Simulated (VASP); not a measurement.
# Ta2O5 (I4/mmm) in VASP: single point with PBEsol

Aim: the single point of Ta2O5 with PBEsol.

Program: VASP 6.6.1. These are calculated values, not measurements. Logs are shortened: lines on timing, memory, paths and dates and some standing lists are left out, and cuts for length are marked.

### Step 1. The cell of the first run

It takes space group I4/mmm (No. 139, tetragonal). Conventional cell: a = 5.101 Å, b = 5.101 Å, c = 9.577 Å, α = 90.00°, β = 90.00°, γ = 90.00°. Within 2.5 Å of Ta (site symmetry 4mm) lie 5 O at 1.87 to 1.88 Å. O (site symmetry 4/mmm) has 2 Ta at 1.88 Å within 2.5 Å. Within 2.6 Å of O (site symmetry 2/m) lie 2 Ta at 1.87 Å and 4 O at 2.55 Å.

### Step 2. Single point, PBEsol

The input, INCAR:

```
PREC     = Accurate       # precision mode
ENCUT    = 700            # plane-wave cutoff, eV
EDIFF    = 1E-6           # SCF threshold, eV
ISMEAR   = 0              # smearing method
SIGMA    = 0.05           # smearing width, eV
LREAL    = False          # projectors in reciprocal space
LASPH    = True           # aspherical terms in the spheres
NELM     = 120            # most SCF steps
ALGO     = Normal         # electronic algorithm
ISIF     = 2              # what is computed and relaxed
LWAVE    = False          # write WAVECAR
LCHARG   = True           # write CHGCAR
GGA      = PS             # functional
LELF     = True           # ELF
LVHAR    = True         
NBANDS   = 37             # bands
GGA_COMPAT= False
```

The input, KPOINTS:

```
Automatic mesh
0
Gamma
  8 8 8
```

The input, POSCAR:

```
Ta2O5
1.0
   -2.5505482640      2.5505482640      4.7884217886
    2.5505482640     -2.5505482640      4.7884217886
    2.5505482640      2.5505482640     -4.7884217886
Ta O
2 5
Direct
    0.1967529825      0.1967529825      0.0000000000
    0.8032470175      0.8032470175      0.0000000000
    0.0000000000      0.0000000000      0.0000000000
    0.5000000000      0.0000000000      0.0000000000
    0.0000000000      0.5000000000      0.0000000000
    0.0000000000      0.0000000000      0.5000000000
    0.5000000000      0.5000000000      0.5000000000
```

Potentials or basis: VASP PAW PBE potentials, release 64 (Ta_sv_GW, O).

Launch:

```
$ cat potpaw_PBE.64/Ta_sv_GW/POTCAR potpaw_PBE.64/O/POTCAR > POTCAR
$ mpirun -np 1 vasp_std > vasp.out
```

OUTCAR:

```text
PREC = Accurate
   ENCUT = 700
   EDIFF = 1E-6
   ISMEAR = 0
   LREAL = False
   LASPH = True
   NELM = 120
   ISIF = 2
   GGA = PS

 ion  position               nearest neighbor table
   1  0.197  0.197  0.000-   4 1.87   5 1.87   7 1.87   6 1.87   3 1.88
   2  0.803  0.803  0.000-   4 1.87   5 1.87   6 1.87   7 1.87   3 1.88
   3  0.000  0.000  0.000-   1 1.88   2 1.88
   4  0.500  0.000  0.000-   1 1.87   2 1.87
   5  0.000  0.500  0.000-   1 1.87   2 1.87
   6  0.000  0.000  0.500-   1 1.87   2 1.87
   7  0.500  0.500  0.500-   2 1.87   1 1.87

  LATTYP: Found a body centered tetragonal cell.
 ALAT       =     5.1010965280
 C/A-ratio  =     1.8774088129

  Lattice vectors:

 A1 = (  -2.5505482640,   2.5505482640,   4.7884217886)
 A2 = (   2.5505482640,  -2.5505482640,   4.7884217886)
 A3 = (   2.5505482640,   2.5505482640,  -4.7884217886)

Analysis of symmetry for initial positions (statically):
=====================================================================
 Subroutine PRICEL returns:
 Original cell was already a primitive cell.

 Routine SETGRP: Setting up the symmetry group for a
 body centered tetragonal supercell.

 Subroutine GETGRP returns: Found 16 space group operations
 (whereof 16 operations were pure point group operations)
 out of a pool of 16 trial point group operations.

The static configuration has the point symmetry D_4h.

Analysis of symmetry for dynamics (positions and initial velocities):
=====================================================================
 Subroutine PRICEL returns:
 Original cell was already a primitive cell.

 Routine SETGRP: Setting up the symmetry group for a
 body centered tetragonal supercell.

 Subroutine GETGRP returns: Found 16 space group operations
 (whereof 16 operations were pure point group operations)
 out of a pool of 16 trial point group operations.

The dynamic configuration has the point symmetry D_4h.

 Subroutine INISYM returns: Found 16 space group operations
 (whereof 16 operations are pure point group operations),
 and found     1 'primitive' translations

----------------------------------------------------------------------------------------

                                     Primitive cell

  volume of cell :     124.6004

  direct lattice vectors                    reciprocal lattice vectors
    -2.550548264  2.550548264  4.788421789     0.000000000  0.196036282  0.104418537
     2.550548264 -2.550548264  4.788421789     0.196036282  0.000000000  0.104418537
     2.550548264  2.550548264 -4.788421789     0.196036282  0.196036282  0.000000000

  length of vectors
     5.994962562  5.994962562  5.994962562     0.222111357  0.222111357  0.277237169

  position of ions in fractional coordinates (direct lattice)
     0.196752983  0.196752983  0.000000000
     0.803247017  0.803247017  0.000000000
     0.000000000  0.000000000  0.000000000
     0.500000000  1.000000000  0.000000000
     1.000000000  0.500000000  0.000000000
     0.000000000  0.000000000  0.500000000
     0.500000000  0.500000000  0.500000000

  ion indices of the primitive-cell ions
   primitive index   ion index
                 1           1
                 2           2
                 3           3
                 4           4
                 5           5
                 6           6
                 7           7

----------------------------------------------------------------------------------------

 KPOINTS: Automatic mesh

Automatic generation of k-mesh.
 Grid dimensions read from file:
 generate k-points for:    8    8    8

 Generating k-lattice:

  Cartesian coordinates                     Fractional coordinates (reciprocal lattice)
     0.000000000  0.024504535  0.013052317     0.125000000 -0.000000000  0.000000000
     0.024504535  0.000000000  0.013052317    -0.000000000  0.125000000  0.000000000
     0.024504535  0.024504535  0.000000000     0.000000000  0.000000000  0.125000000

  Length of vectors
     0.027763920  0.027763920  0.034654646

  Shift w.r.t. Gamma in fractional coordinates (k-lattice)
     0.000000000  0.000000000  0.000000000

 Subroutine IBZKPT returns following result:
 ===========================================

 Found     59 irreducible k-points:

 Following reciprocal coordinates:
            Coordinates               Weight
  0.000000  0.000000  0.000000      1.000000
  0.125000 -0.000000  0.000000      8.000000
  0.250000 -0.000000  0.000000      8.000000
  0.375000 -0.000000  0.000000      8.000000
  0.500000 -0.000000  0.000000      4.000000
  0.125000  0.125000  0.000000      8.000000
[... 16 lines left out ...]
  0.250000  0.125000  0.125000     16.000000
  0.375000  0.125000  0.125000      8.000000
 [... further k-points ...]
   k-points           NKPTS =     59   k-points in BZ     NKDIM =     59   number of bands    NBANDS=     37
   number of dos      NEDOS =    301   number of ions     NIONS =      7
   total plane-waves  NPLWV = 157464
   dimension x,y,z NGX =    54 NGY =   54 NGZ =   54
   dimension x,y,z NGXF=   108 NGYF=  108 NGZF=  108
   ions per type =               2   5
   NGX,Y,Z   is equivalent  to a cutoff of  14.97, 14.97, 14.97 a.u.
   NGXF,Y,Z  is equivalent  to a cutoff of  29.95, 29.95, 29.95 a.u.
 SYSTEM =  unknown system
   PREC   = accura    normal or accurate (medium, high low for compatibility)
   ISTART =      0    job   : 0-new  1-cont  2-samecut
   ICHARG =      2    charge: 1-file 2-atom 10-const
   ISPIN  =      1    spin polarized calculation?
   LNONCOLLINEAR =      F non collinear calculations
   LSORBIT =      F    spin-orbit coupling
   LASPH  =      T    aspherical Exc in radial PAW
   ENCUT  =  700.0 eV  51.45 Ry    7.17 a.u.  12.93 12.93 12.93*2*pi/ulx,y,z
   NELM   =    120;   NELMIN=  2; NELMDL= -5     # of ELM steps
   EDIFF  = 0.1E-05   stopping-criterion for ELM
   LREAL  =      F    real-space projection
   EDIFFG = 0.1E-04   stopping-criterion for IOM
   NSW    =      0    number of steps for IOM
   IBRION =     -1    ionic relax: 0-MD 1-quasi-New 2-CG
   NFREE  =      0    steps in history (QN), initial steepest desc. (CG)
   ISIF   =      2    stress and relaxation
   ISYM   =      2    0-nonsym 1-usesym 2-fastsym
   POTIM  = 0.5000    time-step for ionic-motion
   TEBEG  =    0.0;   TEEND  =   0.0 temperature during run
   PSTRESS=    0.0 pullay stress
   NELECT =      56.0000    total number of electrons
   NUPDOWN=      -1.0000    fix difference up-down
   EMIN   =  10.00;   EMAX   =-10.00  energy-range for DOS
   EFERMI =   0.00;   METHOD = LEGACY
   ISMEAR =     0;   SIGMA  =   0.05  broadening in eV -4-tet -1-fermi 0-gaus
   EFERMI_NEDOS =   21; number of points for ismear=-14 and -15
   IALGO  =     38    algorithm
   IMIX   =      4    mixing-type and parameters
     AMIX     =   0.40;   BMIX     =  1.00
     AMIX_MAG =   1.60;   BMIX_MAG =  1.00
  volume/ion in A,a.u.               =      17.80       120.12
  Fermi-wavevector in a.u.,A,eV,Ry     =   1.254000  2.369717 21.395393  1.572517
  Thomas-Fermi vector in A             =   2.387826
   LORBIT       =      0    0 simple, 1 ext, 2 COOP (PROOUT), +10 PAW based schemes
   GGA     = PS    functional components
   LHFCALC =     F    Hartree Fock is set to
   AEXX    =    0.0000 exact exchange contribution
   IVDW    =     0    specifies the selected vdW correction
   LEPSILON=     F    determine dielectric tensor
   LRPA    =     F    only Hartree local field effects (RPA)
 non-spin polarized calculation
 Gauss-broadening in eV      SIGMA  =   0.05
  energy-cutoff  :      700.00
  volume of cell :      124.60
 maximum number of plane-waves:      5276
 NGX is ok and might be reduce to    54
   NGX = 25   NGY = 25   NGZ = 25

 number of electron      56.0000008 magnetization

 Free energy of the ion-electron system (eV)
  ---------------------------------------------------
  ext. energy  EPLUGINS =         0.00000000
  ---------------------------------------------------
  free energy    TOTEN  =       -74.96104964 eV

  energy without entropy =      -74.96104964  energy(sigma->0) =      -74.96104964

 E-fermi :   1.9419     XC(G=0):  -8.5217

 val. band max:        1.6345821631   @ k =   0.0000   0.0000   0.0000
 cond. band min:       3.3571142550   @ k =   0.0000   0.0000   0.0000
 fundamental gap:      1.7225320918
 Fermi energy:         1.9419453356

 k-point     1 :       0.0000    0.0000    0.0000
  band No.  band energies     occupation
      1     -66.3908      2.00000
      2     -66.3867      2.00000
      3     -33.2564      2.00000
      4     -33.1607      2.00000
      5     -33.1607      2.00000
      6     -33.1381      2.00000
[... 29 lines left out ...]
     36       8.8757      0.00000
     37       8.8762      0.00000

 k-point     2 :       0.1250   -0.0000    0.0000
  band No.  band energies     occupation
      1     -66.3906      2.00000
      2     -66.3868      2.00000
      3     -33.2563      2.00000
      4     -33.1630      2.00000
      5     -33.1545      2.00000
      6     -33.1309      2.00000
[... 29 lines left out ...]
     36       8.6890      0.00000
     37       9.1350      0.00000

 k-point     3 :       0.2500   -0.0000    0.0000
  band No.  band energies     occupation
      1     -66.3902      2.00000
      2     -66.3872      2.00000
      3     -33.2562      2.00000
      4     -33.1647      2.00000
      5     -33.1368      2.00000
      6     -33.1146      2.00000
[... 29 lines left out ...]
     36       8.2034      0.00000
     37       8.6528      0.00000
[... 761 lines left out ...]
 k-point    23 :       0.2500    0.1250    0.1250
  band No.  band energies     occupation
      1     -66.3894      2.00000
      2     -66.3880      2.00000
      3     -33.2544      2.00000
      4     -33.1671      2.00000
      5     -33.1486      2.00000
      6     -33.1104      2.00000
[... 29 lines left out ...]
     36       8.2650      0.00000
     37       8.2903      0.00000

 k-point    24 :       0.3750    0.1250    0.1250
  band No.  band energies     occupation
      1     -66.3891      2.00000
      2     -66.3883      2.00000
      3     -33.2538      2.00000
      4     -33.1658      2.00000
      5     -33.1424      2.00000
      6     -33.1277      2.00000
[... 29 lines left out ...]
     36       7.7874      0.00000
     37       8.3913      0.00000

 [... further k-points ...]

------------------------ aborting loop because EDIFF is reached ----------------------------------------

  FORCE on cell =-STRESS in cart. coord.  units (eV):
  Direction    XX          YY          ZZ          XY          YZ          ZX
  --------------------------------------------------------------------------------------
  -------------------------------------------------------------------------------------
  Total       12.2280781     12.2280781      2.9213889      0.0000000     -0.0000000      0.0000000
  in kB      157.2350290    157.2350290     37.5647477      0.0000000     -0.0000000      0.0000000
  external PRESSURE =     117.3449352 kB  Pullay stress =       0.0000000 kB

 VOLUME and BASIS-vectors are now :
 -----------------------------------------------------------------------------
  energy-cutoff  :      700.00
  volume of cell :      124.60
      direct lattice vectors                 reciprocal lattice vectors
    -2.550548264  2.550548264  4.788421789     0.000000000  0.196036282  0.104418537
     2.550548264 -2.550548264  4.788421789     0.196036282  0.000000000  0.104418537
     2.550548264  2.550548264 -4.788421789     0.196036282  0.196036282  0.000000000

 POSITION                                       TOTAL-FORCE (eV/Angst)
 -----------------------------------------------------------------------------------
      0.00000      0.00000      1.88427        -0.000000     -0.000000     -1.737144
      0.00000      0.00000      7.69257        -0.000000     -0.000000      1.737144
      0.00000      0.00000      0.00000         0.000000      0.000000     -0.000000
     -1.27527      1.27527      2.39421         0.000000      0.000000     -0.000000
      1.27527     -1.27527      2.39421         0.000000      0.000000      0.000000
      1.27527      1.27527     -2.39421         0.000000      0.000000     -0.000000
      1.27527      1.27527      2.39421         0.000000      0.000000     -0.000000
 -----------------------------------------------------------------------------------
    total drift:                                0.000000     -0.000000     -0.000000

  FREE ENERGIE OF THE ION-ELECTRON SYSTEM (eV)
  ---------------------------------------------------
  free  energy   TOTEN  =       -74.9610496412 eV

  energy  without entropy=      -74.9610496412  energy(sigma->0) =      -74.96104964
```

It took 11 min on 1 thread of Intel Xeon Platinum 8488C (Sapphire Rapids), shared host; peak memory 0.63 GiB.

What came out:

```yaml
Free_energy: -74.9610 eV
Pressure: 11.7 GPa
Largest_force: 1.737 eV/Å
Band_gap_on_the_k_mesh: 1.72 eV
```

Forces in eV/Å, atoms in the order of the input:
```
Ta   0.000  0.000 -1.737
Ta   0.000  0.000  1.737
O    0.000  0.000  0.000
O    0.000  0.000  0.000
O    0.000  0.000  0.000
O    0.000  0.000  0.000
O    0.000  0.000  0.000
```

Stress tensor (GPa, compression positive):
```
15.72  0.00  0.00
 0.00 15.72  0.00
 0.00  0.00  3.76
```

Levels at points of the mesh, in eV from the valence-band top:
```
           k point  band 24  band 25  band 26  band 27  band 28  band 29  band 30  band 31  band 32  band 33
(0.00, 0.00, 0.00)    -2.09    -1.63    -1.27    -1.27     0.00     1.72     2.17     2.17     2.64     4.40
(0.50, 0.00, 0.00)    -2.97    -2.78    -2.24    -0.93    -0.90     3.36     4.08     4.41     4.46     4.84
(0.50, 0.50, 0.00)    -2.63    -2.49    -2.47    -2.18    -2.12     2.19     4.11     4.21     5.13     5.22
(0.50, 0.50, 0.50)    -2.33    -1.66    -1.34    -1.34     0.00     1.85     4.06     4.06     4.99     5.40
```

Caveat: the stress differs along the axes, from 4 to 16 GPa; the PAW data sets were made with another functional, which shifts forces and pressure a little; spin-orbit coupling is left out, which moves the levels of the heavy elements.
